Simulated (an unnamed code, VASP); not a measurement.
# Cross-check of TiP2O7 (P2_1/c) between VASP and the unnamed code, part 2 of 2

Wanted: the spread between two codes on one cell, functional and k mesh. Of the first pair: The structure shown is the start of the unnamed-code relaxation below; VASP solves that cell, so the two are compared at the walk's first step.

VASP 6.6.1 and the unnamed code.

So far: Set-up; the unnamed code: relaxation, PBEsol; VASP: single point, PBEsol, start cell, pair 1.

**4. Differences**

Known differences besides the potentials themselves: the cutoff is 420 eV in the unnamed code and 520 eV in VASP (PREC = Accurate, projectors in real space); the unnamed code makes its cores anew for this functional, VASP keeps those of its PBE data sets. Total energies have different zeros and are not compared.

Forces on 10 of the 40 atoms, those with the largest forces and the largest differences (eV/Å; atoms numbered as in POSCAR):

```
atom         unnamed x, y, z            VASP x, y, z
 O17    0.382, -0.132, 0.011    0.321, -0.109, 0.010
 O18   0.328, -0.581, -0.394   0.306, -0.545, -0.368
 O23  -0.614, -0.039, -0.468  -0.576, -0.036, -0.435
 O25   -0.328, -0.581, 0.394   -0.306, -0.545, 0.368
 O26  -0.382, -0.132, -0.011  -0.321, -0.109, -0.010
 O27     0.382, 0.132, 0.011     0.321, 0.109, 0.010
 O28    0.328, 0.581, -0.394    0.306, 0.545, -0.368
 O30     0.614, 0.039, 0.468     0.576, 0.036, 0.435
 O34   -0.614, 0.039, -0.468   -0.576, 0.036, -0.435
 O35    -0.328, 0.581, 0.394    -0.306, 0.545, 0.368
```

The forces differ by 26 meV/Å r.m.s., which is 8.2 % of the r.m.s. force of 0.313 eV/Å (both taken over all components).

**5. The unnamed code: relaxation, PBEsol**

This run makes the geometry at which the two programs are then compared. The cell compared in this pair holds 540.78 Å³, against 532.33 Å³ for the pair before.

The structure compared here is the end of the unnamed-code relaxation.

This is the run of step 2 again, met here at its other cell.

**6. VASP: single point, PBEsol, relaxed cell, pair 2**

The same cell, functional, mesh and smearing now go to VASP, with its own data sets.

File INCAR:

```
SYSTEM = TiP2O7
PREC = Accurate
ENCUT = 600
EDIFF = 1E-06
NELM = 120
ISMEAR = -1
SIGMA = 0.01
LREAL = Auto
ALGO = Normal
GGA = PS
NBANDS = 156
LASPH = .TRUE.
LORBIT = 11
LWAVE = .FALSE.
LCHARG = .FALSE.
ISIF = 2
GGA_COMPAT = .FALSE.
EFERMI = MIDGAP
KPAR = 4
```

File POSCAR:

```
TiP2O7
1.0
    8.7782960500      0.0000000000      0.0009024518
    0.0000000000      5.1884436453      0.0000000000
   -5.8997181510      0.0000000000     11.8728357069
Ti P O
4 8 28
Direct
    0.2711831989      0.2521577296      0.5336907494
    0.7288168011      0.7521577296      0.9663092506
    0.2711831989      0.2478422704      0.0336907494
    0.7288168011      0.7478422704      0.4663092506
    0.1599348057      0.7398363662      0.6376627134
    0.6824818108      0.2627755082      0.1153563739
    0.8400651943      0.2398363662      0.8623372866
    0.6824818108      0.2372244918      0.6153563739
    0.3175181892      0.7627755082      0.3846436261
    0.1599348057      0.7601636338      0.1376627134
    0.3175181892      0.7372244918      0.8846436261
    0.8400651943      0.2601636338      0.3623372866
    0.2392241061      0.4776433498      0.6391403657
    0.2593289375      0.9592447755      0.6181776893
    0.4852037106      0.7623391497      0.8771724763
    0.7046518699      0.5299826505      0.0766429173
    0.8318986476      0.2215976702      0.2402245140
    0.7121476191      0.0509981948      0.0472308561
    0.0279085433      0.2463385162      0.4427275063
    0.5147962894      0.2623391497      0.6228275237
    0.7406710625      0.4592447755      0.8818223107
    0.7607758939      0.9776433498      0.8608596343
    0.9720914567      0.7463385162      0.0572724937
    0.7046518699      0.9700173495      0.5766429173
    0.2878523809      0.5509981948      0.4527691439
    0.1681013524      0.7215976702      0.2597754860
    0.8318986476      0.2784023298      0.7402245140
    0.7121476191      0.4490018052      0.5472308561
    0.2953481301      0.0299826505      0.4233570827
    0.0279085433      0.2536614838      0.9427275063
    0.2392241061      0.0223566502      0.1391403657
    0.2593289375      0.5407552245      0.1181776893
    0.4852037106      0.7376608503      0.3771724763
    0.9720914567      0.7536614838      0.5572724937
    0.2878523809      0.9490018052      0.9527691439
    0.1681013524      0.7784023298      0.7597754860
    0.2953481301      0.4700173495      0.9233570827
    0.5147962894      0.2376608503      0.1228275237
    0.7406710625      0.0407552245      0.3818223107
    0.7607758939      0.5223566502      0.3608596343
```

File KPOINTS:

```
Automatic mesh
0
Gamma
4 5 3
0 0 0
```

The projector-augmented-wave data sets are Ti_sv, P and O (PBE family, release 64).

The run is started by

```sh
> mpirun -np 4 vasp_std
```

Numbers of over 12 decimals in the logs are rounded to 6 here.

The program printed:

```text
[banner, memory and clock lines left out]
running    4 mpi-ranks, on    1 nodes
[...]
[... a notice as in an earlier step ...]

 LDA part: xc-table for (Slater+PW92), standard interpolation
 POSCAR, INCAR and KPOINTS ok, starting setup
[...]
entering main loop
       N       E                     dE             d eps       ncg     rms          rms(c)
DAV:   1     0.301155814801E+04    0.30116E+04   -0.14230E+05  6584   0.183E+03
DAV:   2     0.558380660890E+02   -0.29557E+04   -0.28095E+04  7696   0.472E+02
DAV:   3    -0.358156048673E+03   -0.41399E+03   -0.41010E+03  7540   0.193E+02
DAV:   4    -0.384409541767E+03   -0.26253E+02   -0.26188E+02  9880   0.457E+01
[...]
DAV:  17    -0.327153627032E+03   -0.13547E-05   -0.34366E-06  6240   0.908E-03    0.461E-03
DAV:  18    -0.327153628385E+03   -0.13526E-05   -0.39246E-06  6216   0.656E-03    0.217E-03
DAV:  19    -0.327153628484E+03   -0.99761E-07   -0.56331E-07  4032   0.334E-03
   1 F= -.32715363E+03 E0= -.32715363E+03  d E =0.000000E+00
```

Hardware: 4 MPI ranks of AMD EPYC 7R43 (Zen 3), shared host.

From OUTCAR (step 6):

```text
  Total       -1.0804081     -0.8929862     -1.1511837      0.0000000      0.0000000     -0.0292270
  in kB       -3.2009171     -2.6456436     -3.4106036      0.0000000      0.0000000     -0.0865905
  external PRESSURE =      -3.0857214 kB  Pullay stress =       0.0000000 kB

 POSITION                                       TOTAL-FORCE (eV/Angst)
 -----------------------------------------------------------------------------------
     -0.76810      1.30831      6.33667        -0.002479      0.004839      0.008677
      0.69682      3.90253     11.47349         0.002479      0.004839     -0.008677
      2.18176      1.28592      0.40025        -0.002479     -0.004839      0.008677
      3.64668      3.88014      5.53707         0.002479     -0.004839     -0.008677
     -2.35808      3.83860      7.57101        -0.034353      0.023180      0.003189
      5.31046      1.36340      1.37022         0.034765     -0.016129      0.006837
      2.28679      1.24438     10.23915         0.034353      0.023180     -0.003189
      2.36060      1.23083      7.30664         0.034765      0.016129      0.006837
      0.51798      3.95762      4.56710        -0.034765     -0.016129     -0.006837
      0.59178      3.94407      1.63459        -0.034353     -0.023180      0.003189
     -2.43188      3.82505     10.50351        -0.034765      0.016129     -0.006837
      5.23665      1.34984      4.30273         0.034353     -0.023180     -0.003189
     -1.67077      2.47823      7.58862        -0.014317      0.020625      0.006409
     -1.37061      4.97699      7.33976        -0.027531     -0.030438      0.008802
[...]
-----------------------------------------------------------------------------------
    total drift:                               -0.000000      0.000000      0.000000

  FREE ENERGIE OF THE ION-ELECTRON SYSTEM (eV)
  ---------------------------------------------------
  free  energy   TOTEN  =      -327.1536284844 eV

  energy  without entropy=     -327.1536284844  energy(sigma->0) =     -327.15362848

[... 1 part as in an earlier step ...]

[... 2 further parts left out ...]
[key lines of the parts left out:]
E-fermi :   2.0022
```

The run ends at a pressure of -0.31 GPa, with forces up to 0.065 eV/Å.

**7. Side by side**

What differs besides the data sets and the points named for the pairs above, as far as they apply: the cutoff is 420 eV in the unnamed code and 600 eV in VASP (PREC = Accurate, projectors in real space); the unnamed code's pressure holds a Pulay correction, VASP's none. Total energies have different zeros and are not compared.

The two programs side by side:

```
              quantity  unnamed  VASP  difference
        pressure (GPa)    0.01  -0.31       +0.32
gap on the k mesh (eV)   2.735  2.715      +0.020
```

Forces on 7 of the 40 atoms, those with the largest forces and the largest differences (eV/Å; atoms numbered as in POSCAR):

```
atom        unnamed x, y, z            VASP x, y, z
 O17   0.001, -0.001, 0.000   -0.062, 0.021, -0.001
 O25   0.002, 0.001, -0.001    0.020, 0.035, -0.023
 O26  -0.001, -0.001, 0.000     0.062, 0.021, 0.001
 O27    0.001, 0.001, 0.000  -0.062, -0.021, -0.001
 O28  -0.002, -0.001, 0.001   -0.020, -0.035, 0.023
 O35  0.002, -0.001, -0.001   0.020, -0.035, -0.023
 O36   -0.001, 0.001, 0.000    0.062, -0.021, 0.001
```

The forces differ by 23 meV/Å r.m.s., where the r.m.s. force is 0.001 eV/Å in the unnamed code and 0.023 eV/Å in VASP: the atoms lie near their places of rest in the unnamed code, so a percentage would say little (all taken over all components). A gap on the mesh is an upper bound, since the band edges may lie between its points.

**8. Outcome**

| Quantity | Value |
| --- | --- |
| r.m.s. force difference (single point, PBEsol, start cell, pair 1) | 8.2 % of the r.m.s. force |
| r.m.s. force difference (single point, PBEsol, relaxed cell, pair 2) | 23 meV/Å |

**Reading.** The r.m.s. force difference is 8.2 % of the r.m.s. force (single point, PBEsol, start cell, pair 1), beyond the 3 % picked in this series as the mark of a large difference. What causes the difference of the single point, PBEsol, start cell, pair 1 pair stays open here. What causes the difference of the single point, PBEsol, relaxed cell, pair 2 pair stays open here. Such differences can come from data sets, numerical settings and the points named under the comparisons, not from the functional's error against experiment.

[Lines on the potential files, build, host, timing and source positions are cut from VASP's logs without a mark.]

[Logs are printed without paths, hosts, clocks, repeated set-up lines and the standing remarks that a program may print on its own settings, such as how far it seeks lower states.]

[Hosts, paths, dates, database ids (printed as entryN), source tags and the programs' standing remarks are cut or masked in the printed files.]

[VASP runs that did not converge can be left out without a line of their own.]
